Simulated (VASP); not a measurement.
# NbB2 (P6/mmm) in VASP: further runs

NbB2 is run at these levels: PBEsol; tasks: relaxation of shape and atoms at fixed volume.

All numbers are computed with VASP 6.6.1; they aren't measurements. Logs are shortened: lines on timing, memory, paths and dates and some standing lists are left out, and cuts for length are marked.

**1. The cell of the first run**

It takes space group P6/mmm (No. 191, hexagonal). The conventional cell has a = 2.972 Å, b = 2.972 Å, c = 3.141 Å, α = 90.00°, β = 90.00°, γ = 120.00°. Nb (site symmetry 6/mmm) has 12 B at 2.33 Å and 6 Nb at 2.97 Å within 3.1 Å. Within 2.3 Å of B (site symmetry -6m2) lie 3 B at 1.72 Å.

**2. Relaxation of shape and atoms at fixed volume, PBEsol (volume scaled by 0.88)**

INCAR reads:

```
SYSTEM = NbB2
PREC = Accurate
ENCUT = 600
EDIFF = 1E-6
ISMEAR = 0
SIGMA = 0.1
LREAL = .False.
LASPH = .True.
NELM = 60
ALGO = Normal
ISIF = 4
LWAVE = .False.
LCHARG = .False.
GGA = PS
IBRION = 2
NSW = 50
EDIFFG = -0.01
```

KPOINTS reads:

```
Automatic mesh
0
Gamma
  15 15 12
  0 0 0
```

POSCAR reads:

```
NbB2
1.0
    2.9715504805      0.0000000000      0.0000000000
   -1.4857752403      2.5734382047      0.0000000000
    0.0000000000      0.0000000000      3.1409359219
Nb B
1 2
Direct
    0.0000000000      0.0000000000      0.0000000000
    0.3333333333      0.6666666667      0.5000000000
    0.6666666667      0.3333333333      0.5000000000
```

Potentials or basis: VASP PAW PBE potentials, release 64 (Nb_sv, B).

Started as:

```console
> cat potpaw_PBE.64/Nb_sv/POTCAR potpaw_PBE.64/B/POTCAR > POTCAR
> mpirun -np 1 vasp_std > vasp.out
```

OUTCAR:

```text
SYSTEM = NbB2
   PREC = Accurate
   ENCUT = 600
   EDIFF = 1E-6
   ISMEAR = 0
   LREAL = .False.
   LASPH = .True.
   NELM = 60
   ISIF = 4
   GGA = PS
   IBRION = 2
   NSW = 50
   EDIFFG = -0.01

 ion  position               nearest neighbor table
   1  0.000  0.000  0.000-   2 2.33   3 2.33   2 2.33   3 2.33   2 2.33   2 2.33   3 2.33   3 2.33
                             3 2.33   3 2.33   2 2.33   2 2.33
   2  0.333  0.667  0.500-   3 1.72   3 1.72   3 1.72   1 2.33   1 2.33   1 2.33   1 2.33   1 2.33
                             1 2.33
   3  0.667  0.333  0.500-   2 1.72   2 1.72   2 1.72   1 2.33   1 2.33   1 2.33   1 2.33   1 2.33
                             1 2.33

  LATTYP: Found a hexagonal cell.
 ALAT       =     2.9715504805
 C/A-ratio  =     1.0570023772

  Lattice vectors:

 A1 = (   2.9715504805,   0.0000000000,   0.0000000000)
 A2 = (  -1.4857752403,   2.5734382047,   0.0000000000)
 A3 = (   0.0000000000,   0.0000000000,   3.1409359219)

Analysis of symmetry for initial positions (statically):
=====================================================================
 Subroutine PRICEL returns:
 Original cell was already a primitive cell.

 Routine SETGRP: Setting up the symmetry group for a
 hexagonal supercell.

 Subroutine GETGRP returns: Found 24 space group operations
 (whereof 24 operations were pure point group operations)
 out of a pool of 24 trial point group operations.

The static configuration has the point symmetry D_6h.

Analysis of symmetry for dynamics (positions and initial velocities):
=====================================================================
 Subroutine PRICEL returns:
 Original cell was already a primitive cell.

 Routine SETGRP: Setting up the symmetry group for a
 hexagonal supercell.

 Subroutine GETGRP returns: Found 24 space group operations
 (whereof 24 operations were pure point group operations)
 out of a pool of 24 trial point group operations.

The dynamic configuration has the point symmetry D_6h.

 Subroutine INISYM returns: Found 24 space group operations
 (whereof 24 operations are pure point group operations),
 and found     1 'primitive' translations

----------------------------------------------------------------------------------------

                                     Primitive cell

  volume of cell :      24.0191

  direct lattice vectors                    reciprocal lattice vectors
     2.971550480  0.000000000  0.000000000     0.336524655  0.194292600  0.000000000
    -1.485775240  2.573438205  0.000000000     0.000000000  0.388585200  0.000000000
     0.000000000  0.000000000  3.140935922     0.000000000  0.000000000  0.318376441

  length of vectors
     2.971550480  2.971550480  3.140935922     0.388585200  0.388585200  0.318376441

  position of ions in fractional coordinates (direct lattice)
     0.000000000  0.000000000  0.000000000
     0.333333333  0.666666667  0.500000000
     0.666666667  0.333333333  0.500000000

  ion indices of the primitive-cell ions
   primitive index   ion index
                 1           1
                 2           2
                 3           3

----------------------------------------------------------------------------------------

 KPOINTS: Automatic mesh

Automatic generation of k-mesh.
 Grid dimensions read from file:
 generate k-points for:   15   15   12

 Generating k-lattice:

[... 72 lines left out ...]
   NELECT =      19.0000    total number of electrons
   NUPDOWN=      -1.0000    fix difference up-down
   EMIN   =  10.00;   EMAX   =-10.00  energy-range for DOS
   EFERMI =   0.00;   METHOD = LEGACY
   ISMEAR =     0;   SIGMA  =   0.10  broadening in eV -4-tet -1-fermi 0-gaus
   EFERMI_NEDOS =   21; number of points for ismear=-14 and -15
   IALGO  =     38    algorithm
   IMIX   =      4    mixing-type and parameters
     AMIX     =   0.40;   BMIX     =  1.00
     AMIX_MAG =   1.60;   BMIX_MAG =  1.00
  volume/ion in A,a.u.               =       8.01        54.03
  Fermi-wavevector in a.u.,A,eV,Ry     =   1.514052  2.861143 31.189352  2.292353
  Thomas-Fermi vector in A             =   2.623761
   LORBIT       =      0    0 simple, 1 ext, 2 COOP (PROOUT), +10 PAW based schemes
   GGA     = PS    functional components
   LHFCALC =     F    Hartree Fock is set to
   AEXX    =    0.0000 exact exchange contribution
   IVDW    =     0    specifies the selected vdW correction
   LEPSILON=     F    determine dielectric tensor
   LRPA    =     F    only Hartree local field effects (RPA)
 conjugate gradient relaxation of ions
 non-spin polarized calculation
 Gauss-broadening in eV      SIGMA  =   0.10
  energy-cutoff  :      600.00
  volume of cell :       24.02
 maximum number of plane-waves:       818
 NGX is ok and might be reduce to    24
   NGX = 11   NGY = 11   NGZ = 13

--------------------------------------- Ionic step        1  -------------------------------------------

 number of electron      19.0000000 magnetization

 Free energy of the ion-electron system (eV)
  ---------------------------------------------------
  ext. energy  EPLUGINS =         0.00000000
  ---------------------------------------------------
  free energy    TOTEN  =       -26.95424572 eV

  energy without entropy =      -26.95007899  energy(sigma->0) =      -26.95216235

------------------------ aborting loop because EDIFF is reached ----------------------------------------

  FORCE on cell =-STRESS in cart. coord.  units (eV):
  Direction    XX          YY          ZZ          XY          YZ          ZX
  --------------------------------------------------------------------------------------
  -------------------------------------------------------------------------------------
  Total        7.4855277      7.4855277      7.3071959     -0.0000000     -0.0000000      0.0000000
  in kB      499.3178273    499.3178273    487.4223088     -0.0000000     -0.0000000      0.0000000
  external PRESSURE =     495.3526545 kB  Pullay stress =       0.0000000 kB

 VOLUME and BASIS-vectors are now :
 -----------------------------------------------------------------------------
  energy-cutoff  :      600.00
  volume of cell :       24.02
      direct lattice vectors                 reciprocal lattice vectors
     2.971550480  0.000000000  0.000000000     0.336524655  0.194292600  0.000000000
    -1.485775240  2.573438205  0.000000000     0.000000000  0.388585200  0.000000000
     0.000000000  0.000000000  3.140935922     0.000000000  0.000000000  0.318376441

 POSITION                                       TOTAL-FORCE (eV/Angst)
 -----------------------------------------------------------------------------------
      0.00000      0.00000      0.00000         0.000000     -0.000000      0.000000
     -0.00000      1.71563      1.57047         0.000000      0.000000      0.000000
      1.48578      0.85781      1.57047        -0.000000     -0.000000      0.000000
 -----------------------------------------------------------------------------------
    total drift:                               -0.000000      0.000000     -0.000000

  FREE ENERGIE OF THE ION-ELECTRON SYSTEM (eV)
  ---------------------------------------------------
  free  energy   TOTEN  =       -26.9542457171 eV

  energy  without entropy=      -26.9500789901  energy(sigma->0) =      -26.95216235

--------------------------------------- Ionic step        2  -------------------------------------------

 number of electron      19.0000000 magnetization

 Free energy of the ion-electron system (eV)
  ---------------------------------------------------
  ext. energy  EPLUGINS =         0.00000000
  ---------------------------------------------------
  free energy    TOTEN  =       -26.95442833 eV

  energy without entropy =      -26.95003332  energy(sigma->0) =      -26.95223082

 E-fermi :  14.5171     XC(G=0): -13.8841

 val. band max:       14.5056579936   @ k =   0.3333   0.0667   0.1667
 cond. band min:      14.5244468286   @ k =   0.0667   0.0667   0.5000
 fundamental gap:      0.0187888350
 Fermi energy:        14.5170507473

 k-point     1 :       0.0000    0.0000    0.0000
  band No.  band energies     occupation
      1     -41.0060      2.00000
      2     -17.2595      2.00000
      3     -16.6621      2.00000
      4     -16.6621      2.00000
      5      -0.6626      2.00000
      6       9.4384      2.00000
      7       9.4384      2.00000
      8       9.4845      2.00000
      9      11.3491      2.00000
     10      16.0934      0.00000
     11      16.0934      0.00000
     12      18.3401      0.00000
     13      18.3401      0.00000
[... 354 lines left out ...]
  band No.  band energies     occupation
      1     -40.8380      2.00000
      2     -17.6944      2.00000
      3     -17.1978      2.00000
      4     -17.0303      2.00000
      5       3.8379      2.00000
      6       4.6485      2.00000
      7       6.8725      2.00000
      8       9.2062      2.00000
      9      11.8394      2.00000
     10      12.3830      2.00000
     11      15.6546      0.00000
     12      16.9938      0.00000
     13      20.5126      0.00000

 [... further k-points ...]

------------------------ aborting loop because EDIFF is reached ----------------------------------------

  FORCE on cell =-STRESS in cart. coord.  units (eV):
  Direction    XX          YY          ZZ          XY          YZ          ZX
  --------------------------------------------------------------------------------------
  -------------------------------------------------------------------------------------
  Total        7.4262982      7.4262982      7.4063434     -0.0000000      0.0000000      0.0000000
  in kB      495.3669565    495.3669565    494.0358848     -0.0000000      0.0000000      0.0000000
  external PRESSURE =     494.9232659 kB  Pullay stress =       0.0000000 kB

 VOLUME and BASIS-vectors are now :
 -----------------------------------------------------------------------------
  energy-cutoff  :      600.00
  volume of cell :       24.02
      direct lattice vectors                 reciprocal lattice vectors
     2.974393738 -0.000000000  0.000000000     0.336202967  0.194106874  0.000000000
    -1.487196869  2.575900538 -0.000000000     0.000000000  0.388213747  0.000000000
    -0.000000000 -0.000000000  3.134933879     0.000000000  0.000000000  0.318985994

 POSITION                                       TOTAL-FORCE (eV/Angst)
 -----------------------------------------------------------------------------------
     -1.48720      2.57590     -0.00000        -0.000000      0.000000      0.000000
     -0.00000      1.71727      1.56747        -0.000000      0.000000      0.000000
      1.48720      0.85863      1.56747         0.000000     -0.000000     -0.000000
 -----------------------------------------------------------------------------------
    total drift:                               -0.000000      0.000000     -0.000000

  FREE ENERGIE OF THE ION-ELECTRON SYSTEM (eV)
  ---------------------------------------------------
  free  energy   TOTEN  =       -26.9544283269 eV

  energy  without entropy=      -26.9500333228  energy(sigma->0) =      -26.95223082

 reached required accuracy - stopping structural energy minimisation
```

Wall time 2.1 min (1 thread of Intel Xeon 8259CL, shared host); peak memory 0.21 GiB.

What came out:

| Property | Result |
| --- | --- |
| Free energy | -26.9544 eV |
| Energy gained by relaxing | 0.1 meV/atom |
| Ionic steps | 2 |
| Pressure after relaxing | 49.5 GPa |

Step by step:
| step | energy change (eV) | largest force (eV/Å) | pressure (GPa) | volume (Å³) |
| --- | --- | --- | --- | --- |
| 1 | 0.0000 | 0.0000 | 49.54 | 24.02 |
| 2 | -0.0002 | 0.0000 | 49.49 | 24.02 |

Final structure:
```
Nb B
1.0
     2.97439    0.00000    0.00000
    -1.48720    2.57590    0.00000
     0.00000    0.00000    3.13493
Nb B
1 2
Direct
  0.00000 0.00000 0.00000
  0.33333 0.66667 0.50000
  0.66667 0.33333 0.50000
```

Caveat: the cell differs from its parent crystal (volume scaled by 0.88); the PAW data sets were made with another functional, which shifts forces and pressure a little.

**3. Relaxation of shape and atoms at fixed volume, PBEsol (volume scaled by 0.91)**

INCAR reads:

```
ALGO = Normal
EDIFF = 1E-7
EDIFFG = -0.01
ENCUT = 600
GGA = PS
IBRION = 2
ISIF = 4
ISMEAR = 0
LASPH = True
LCHARG = False
LREAL = False
LWAVE = False
NELM = 60
NSW = 50
PREC = Accurate
SIGMA = 0.1
```

KPOINTS reads:

```
k-points
0
Gamma
  15 15 12
```

POSCAR reads:

```
NbB2
1.0
    3.0030053459      0.0000000000      0.0000000000
   -1.5015026730      2.6006789172      0.0000000000
    0.0000000000      0.0000000000      3.1803272530
Nb B
1 2
Direct
    0.0000000000      0.0000000000      0.0000000000
    0.3333333333      0.6666666667      0.5000000000
    0.6666666667      0.3333333333      0.5000000000
```

Potentials or basis: VASP PAW PBE potentials, release 64 (Nb_sv, B).

Started as:

```console
> cat potpaw_PBE.64/Nb_sv/POTCAR potpaw_PBE.64/B/POTCAR > POTCAR
> mpirun -np 1 vasp_std > vasp.out
```

Wall time 2.3 min (1 thread of Intel Xeon 8259CL, shared host); peak memory 0.21 GiB.

It converged, with:

- Free energy: -27.1678 eV
- Energy gained by relaxing: 0.1 meV/atom
- Ionic steps: 2
- Pressure after relaxing: 34.1 GPa

Stress tensor (GPa, compression positive):
```
34.14  0.00  0.00
 0.00 34.14  0.00
 0.00  0.00 34.02
```

Step by step:
```csv
step,energy change (eV),largest force (eV/Å),pressure (GPa),volume (Å³)
1,0.0000,0.0000,34.15,24.84
2,-0.0002,0.0000,34.10,24.84
```

Final structure:
```
Nb B
1.0
     3.00587    0.00000    0.00000
    -1.50294    2.60316    0.00000
     0.00000    0.00000    3.17427
Nb B
1 2
Direct
  0.00000 0.00000 0.00000
  0.33333 0.66667 0.50000
  0.66667 0.33333 0.50000
```

Levels at points of the mesh, in eV from the Fermi level:
```csv
k point,band 5,band 6,band 7,band 8,band 9,band 10,band 11,band 12,band 13
"(0.00, 0.00, 0.00)",-14.97,-4.90,-4.90,-4.85,-3.16,1.49,1.49,3.66,3.66
"(0.00, 0.00, 0.50)",-12.11,-9.19,-2.26,-2.26,-2.14,-2.14,-1.37,-1.37,1.01
```

Caveat: the cell differs from its parent crystal (volume scaled by 0.91); the PAW data sets were made with another functional, which shifts forces and pressure a little.
